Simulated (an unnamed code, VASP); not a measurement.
# TaSe2 in two plane-wave programs

One calculation is typed for both programs; each brings its own data sets and cutoff. How far apart do they land?

Main program and level: unnamed code; plane waves, with VASP 6.6.1 beside it; band structure at LDA.

**1. Starting point**

The cell holds 6 atoms: 4 Se and 2 Ta. Cell: a = 3.510 Å, b = 3.510 Å, c = 24.855 Å, α = 90.0°, β = 90.0°, γ = 120.0°. It derives from TaSe2. As first built, before any earlier steps moved the atoms: kind sheets cut from a layered crystal; sheets 2. Vacuum lies along c.

**2. The unnamed code: band structure, LDA**

The unnamed code runs on its default PAW (the set named soft_2) files.

Levels along a path test the potential and the projectors away from the mesh points.

Contents of input.yaml:

```yaml
crystal:
  lattice:
    - [3.509847679, 0.0, 0.0]
    - [-1.754923839, 3.039617253, 0.0]
    - [0.0, 0.0, 24.854616961]
  atoms:
    - { symbol: Se, position: [0.333333333, 0.666666667, 0.6851169544] }
    - { symbol: Se, position: [0.666666667, 0.333333333, 0.5559015502] }
    - { symbol: Se, position: [0.333333333, 0.666666667, 0.4440984498] }
    - { symbol: Se, position: [0.666666667, 0.333333333, 0.3148830456] }
    - { symbol: Ta, position: [0.0, 0.0, 0.62040854] }
    - { symbol: Ta, position: [0.0, 0.0, 0.37959146] }
hamiltonian:
  xc: lda
  pseudopotentials: { kind: paw }
kpoints:
  mp_grid: { grid: [9, 9, 1] }
  band_path:
    path:
      - [0.0, 0.0, 0.0]
      - [0.03846, 0.0, 0.0]
      - [0.07692, 0.0, 0.0]
      - [0.15385, 0.0, 0.0]
      - [0.19231, 0.0, 0.0]
      - [0.26923, 0.0, 0.0]
      - [0.30769, 0.0, 0.0]
      - [0.34615, 0.0, 0.0]
      - [0.42308, 0.0, 0.0]
      - [0.46154, 0.0, 0.0]
      - [0.5, 0.0, 0.0]
      - [0.48718, 0.02564, 0.0]
      - [0.47436, 0.05128, 0.0]
      - [0.44872, 0.10256, 0.0]
      - [0.4359, 0.12821, 0.0]
      - [0.41026, 0.17949, 0.0]
      - [0.39744, 0.20513, 0.0]
      - [0.37179, 0.25641, 0.0]
      - [0.35897, 0.28205, 0.0]
      - [0.34615, 0.30769, 0.0]
      - [0.33333, 0.33333, 0.0]
      - [0.30769, 0.30769, 0.0]
      - [0.25641, 0.25641, 0.0]
      - [0.23077, 0.23077, 0.0]
      - [0.20513, 0.20513, 0.0]
      - [0.15385, 0.15385, 0.0]
      - [0.12821, 0.12821, 0.0]
      - [0.07692, 0.07692, 0.0]
      - [0.05128, 0.05128, 0.0]
      - [0.0, 0.0, 0.0]
    npoints: 1
scf:
  occupations: { method: gaussian, width: 0.05 }
  n_extra_bands: 9
efield:
  axis: 3
  dipole_correction: true
  ramp_width: 0.04
output:
  forces: true
  eigenvalues: true
  write_density: true
  write_potential: true
  elf: true
  volumetric_format: npy
```

Command:

```console
$ dft run input.yaml --threads 4 --pin off --max-ram 9216MiB --backend cpu --events-out ev --progress --plain --runs-dir out
```

Numbers of over 12 decimals in the logs are rounded to 6 here.

Log:

```text
scf.n_extra_bands = 9 over 45 filled bands (N_el = 90.0): the run solves 54 bands
Engine: dft, aarch64-unknown-linux-gnu
Pseudopotentials: kind: paw
Pseudopotential: Se, paw, valence charge 16, recommended cutoff 420 eV (normal), Se.paw
Pseudopotential: Ta, paw, valence charge 13, recommended cutoff 420 eV (normal), Ta.paw
Functional definition: SPW92
  exchange = slater_x
  correlation = pw_c
Crystal: 6 atoms, lattice volume = 265.164 Å³
Basis set: ecut = 420 eV, 5165 PW (Γ)
Bands: 54, of which v1, the nominal top of the filled ones, is band 45 counted from 1 (44 counted from 0)
Symmetry: 6 space group operations
k-points: 12 of 81 (time reversal used)
Non-local potential: Se, projectors of the file, l = 0: 2, l = 1: 2, l = 2: 3, l = 3: 1
Non-local potential: Ta, projectors of the file, l = 0: 3, l = 1: 2, l = 2: 2, l = 3: 1
PAW form: soft (Blöchl's): semilocal exchange-correlation on the pseudo side does not see the compensation charge
PAW frozen core: Se, regenerated for the run's functional, and the local potential with it (the file was generated under x = pbe(κ = 0.804, μ = 0.219515), c = pbe(β = 0.066725))
PAW frozen core: Ta, regenerated for the run's functional, and the local potential with it (the file was generated under x = pbe(κ = 0.804, μ = 0.219515), c = pbe(β = 0.066725))
PAW one-centre angular grid: Se, 590 points (default); XC on 64 Gauss nodes
PAW one-centre angular grid: Ta, 590 points (default); XC on 64 Gauss nodes
Initial density: superposition of atomic densities (neutral atoms: chi_scale 0, normalization atom), corrected by the library's trained network
Initial wavefunctions: pseudopotential atomic-orbital guess
Functional: x = slater, c = lda
SCF iter   1: F=—  HF=-40902.862875 eV  |F-HF|=—  |Δ(HF+E_count)|=         —  Δρ=3.30e-3  dr2=3.19e-2  ethr=1.77e-3  p=0.000 e·Å  D=6.32e-14 V/Å  ΔV_dip=-0.00 eV  dr2_dipole=2.00e-6  V_vac-E_F(+/−)=5.32/5.32 eV  ⟨swp⟩=7.9  Hψ=2487  notcnv=0  defer=3
efield: sawtooth ramp at fractional position 0.9800 (placed from the atoms, in the widest stretch of the axis that holds none; the zero of the levels goes with the place), width 0.0400; the density the first Hamiltonian is built on has a dipole p = 0.000 e·Å; the dipole correction subtracts the counter field D = 6.32e-14 V/Å, which shifts the + side's vacuum level by -0.00 eV against the − side's; the planar-averaged density in the ramp window peaks in size at 2.8e-5 e/Å³
preconditioner: auto → LDOS  [metal: Δε(μ)=0.009 eV  Ē_g=8.244 eV  σ=0.050 eV  W_gap=0.10  n_scr=60 (ndim 8)  ℏωp=13.3 eV  f_vac=0.508  D(μ)=6.11/eV (n_scr^D=16)  β→1.0]
SCF iter   2: F=—  HF=-40902.857094 eV  |F-HF|=—  |Δ(HF+E_count)|=   5.78e-3  Δρ=8.96e-4  dr2=3.30e-3  ethr=3.54e-5  p=-0.000 e·Å  D=-3.74e-5 V/Å  ΔV_dip=0.00 eV  dr2_dipole=5.04e-7  V_vac-E_F(+/−)=5.07/5.07 eV  ⟨swp⟩=3.0  Hψ=1468  notcnv=0  defer=36
SCF iter   3: F=—  HF=-40902.856771 eV  |F-HF|=—  |Δ(HF+E_count)|=   3.22e-4  Δρ=4.82e-4  dr2=1.50e-3  ethr=3.67e-6  p=-0.000 e·Å  D=-1.08e-5 V/Å  ΔV_dip=0.00 eV  dr2_dipole=1.50e-7  V_vac-E_F(+/−)=5.04/5.04 eV  ⟨swp⟩=2.0  Hψ=1130  notcnv=0  defer=36
SCF iter   4: F=—  HF=-40902.856305 eV  |F-HF|=—  |Δ(HF+E_count)|=   4.67e-4  Δρ=1.60e-4  dr2=5.27e-5  ethr=1.67e-6  p=-0.000 e·Å  D=-7.36e-6 V/Å  ΔV_dip=0.00 eV  dr2_dipole=6.95e-10  V_vac-E_F(+/−)=5.02/5.02 eV  ⟨swp⟩=2.0  Hψ=1121  notcnv=0  defer=36
SCF iter   5: F=—  HF=-40902.856342 eV  |F-HF|=—  |Δ(HF+E_count)|=   3.75e-5  Δρ=4.11e-5  dr2=4.45e-6  ethr=5.86e-8  p=-0.000 e·Å  D=-2.32e-6 V/Å  ΔV_dip=0.00 eV  dr2_dipole=5.23e-9  V_vac-E_F(+/−)=5.02/5.02 eV  ⟨swp⟩=2.2  Hψ=1127  notcnv=0  defer=36
SCF iter   6: F=—  HF=-40902.856343 eV  |F-HF|=—  |Δ(HF+E_count)|=   1.27e-6  Δρ=1.13e-5  dr2=5.13e-7  ethr=4.94e-9  p=-0.000 e·Å  D=-1.04e-6 V/Å  ΔV_dip=0.00 eV  dr2_dipole=7.45e-10  V_vac-E_F(+/−)=5.02/5.02 eV  ⟨swp⟩=3.8  Hψ=1266  notcnv=0  defer=36
SCF iter   7: F=-40902.856343 eV  HF=-40902.856343 eV  |F-HF|=1.48e-8  |Δ(HF+E_count)|=   5.17e-8  Δρ=2.49e-6  dr2=1.81e-8  ethr=1.11e-10  p=-0.000 e·Å  D=-4.58e-7 V/Å  ΔV_dip=0.00 eV  dr2_dipole=2.14e-10  V_vac-E_F(+/−)=5.02/5.02 eV  ⟨swp⟩=17.2  Hψ=5913  notcnv=0
SCF 1 converged in 7 iterations: F = -40902.856343 eV  dr2 = 1.81e-8
  greatest PAW one-centre occupation: 1.000 electrons in one spin orbital (limit 2), on the Ta atom at site 5 (counted from 0), in its partial waves of l = 0
NSCF: frozen V_eff on 30 k-points
efield: sawtooth ramp at fractional position 0.9800 (kept from the solve that this one continues, or follows in the run), width 0.0400; the density the first Hamiltonian is built on has a dipole p = -0.000 e·Å; the dipole correction subtracts the counter field D = -4.58e-7 V/Å, which shifts the + side's vacuum level by +0.00 eV against the − side's; the planar-averaged density in the ramp window peaks in size at 2.2e-5 e/Å³
WARN: The output density's exchange-correlation potential varies sharply where the density is thin. Do not read a vacuum level from v_tot or v_xc, or from such a field of the output density. On a cell that repeats whose density bears no net charge and no dipole along the vacuum's axis use v_es (v_loc + v_h of the components); under efield.dipole_correction with no amplitude use v_es + v_field, which holds any externa [...]
SCF converged after 7 iterations
Free energy (F): -40902.856343 eV
Harris-Foulkes:  -40902.856343 eV  (|F-HF|=1.48e-8)
Internal energy: -40902.849102 eV  (E = F + TS)
E sigma→0 (E₀):  -40902.852723 eV
Entropy (-TS):   -0.007241 eV (-1.207 meV/atom)
Fermi energy:    3.179565 eV
Dipole field:    D = -0.000018 V/Å  (p = -0.000026 e·Å, saw-weighted, corrected)
Work function:   Φ+ = 5.0162 eV   Φ− = 5.0157 eV
Levels:          The Fermi level and band energies are counted from a zero that moves with the ramp; work functions are not
--- Per-component energies (eV) ---
  E_band       = -2525.020936
  E_kinetic    = 1210.038692
  E_local      = -93213.594533  (includes V_loc(G=0)·N_el)
  E_nonlocal   = -2316.829349
  E_hartree    = 45990.375835
  E_xc         = -849.214630
  E_vxc        = -803.644260  (∫ρ·V_xc dr)
  E_paw        = -23605.212013  (= ΣΔE_a)
  E_vpaw       = 618.250841  (= ΣTr[D̂ρ^β])
  E_aug_tail   = -0.002131  (compensation charges beyond the density's cutoff)
  E_efield     = 0.000000  (sawtooth field / dipole correction)
  E_vefield    = 0.000000  (∫n·V_field dr)
  E_ewald      = 31872.201773
  E_core_change = 9.387255  (= ΣΔE_core)
  E_smearing   = -0.007241  (= −TS)
  E_closure    = -0.000000  (closes the sum)
  Σ components = -40902.856343   (vs F -40902.856343, Δ=0.00e0)
--- Forces (eV/Å), atoms counted from 1 ---
  atom   1  Se     0.00000000    -0.00000000    -0.04030515
  atom   2  Se    -0.00000000     0.00000000     0.03908695
  atom   3  Se     0.00000000    -0.00000000    -0.03907926
  atom   4  Se    -0.00000000     0.00000000     0.04029757
  atom   5  Ta    -0.00000000     0.00000000    -0.00434199
  atom   6  Ta     0.00000000    -0.00000000     0.00434185
  max |Σ_I F_I| component: 2.74e-8 eV/Å
--- Band table (eV; the first three rows and the last of 12) ---
  k-point 0: bands = [... 41 lower, 2.8883, 3.0361, 3.0361, 3.2442, 3.2442, 3.2602, 3.2602, 3.3340, ... 5 higher]
  k-point 1: bands = [... 41 lower, 1.8982, 2.1438, 2.2768, 3.1809, 3.3097, 3.9400, 3.9831, 4.0329, ... 5 higher]
  k-point 2: bands = [... 41 lower, 1.5448, 1.7015, 1.7647, 2.7635, 2.9065, 4.3764, 4.5531, 4.6594, ... 5 higher]
  k-point 11: bands = [... 41 lower, -0.0048, -0.0048, 0.1429, 4.2885, 4.3177, 4.4587, 4.4587, 4.9057, ... 5 higher]
```

Elapsed: 8.5 s, on 4 threads of Arm Neoverse V2, shared host; peak memory 0.8 GiB.

Reading the cycles: dr2 is the Hartree energy of the density residual (eV), the measure of convergence; HF is the Harris–Foulkes estimate of the energy, which meets the free energy F at convergence.

[end of part 1 of 2]

[Lines on the potential files, build, host, timing and source positions are cut from VASP's logs without a mark.]

[Logs are printed without paths, hosts, clocks, repeated set-up lines and the standing remarks that a program may print on its own settings, such as how far it seeks lower states.]

[Hosts, paths, dates, database ids (printed as entryN), source tags and the programs' standing remarks are cut or masked in the printed files.]
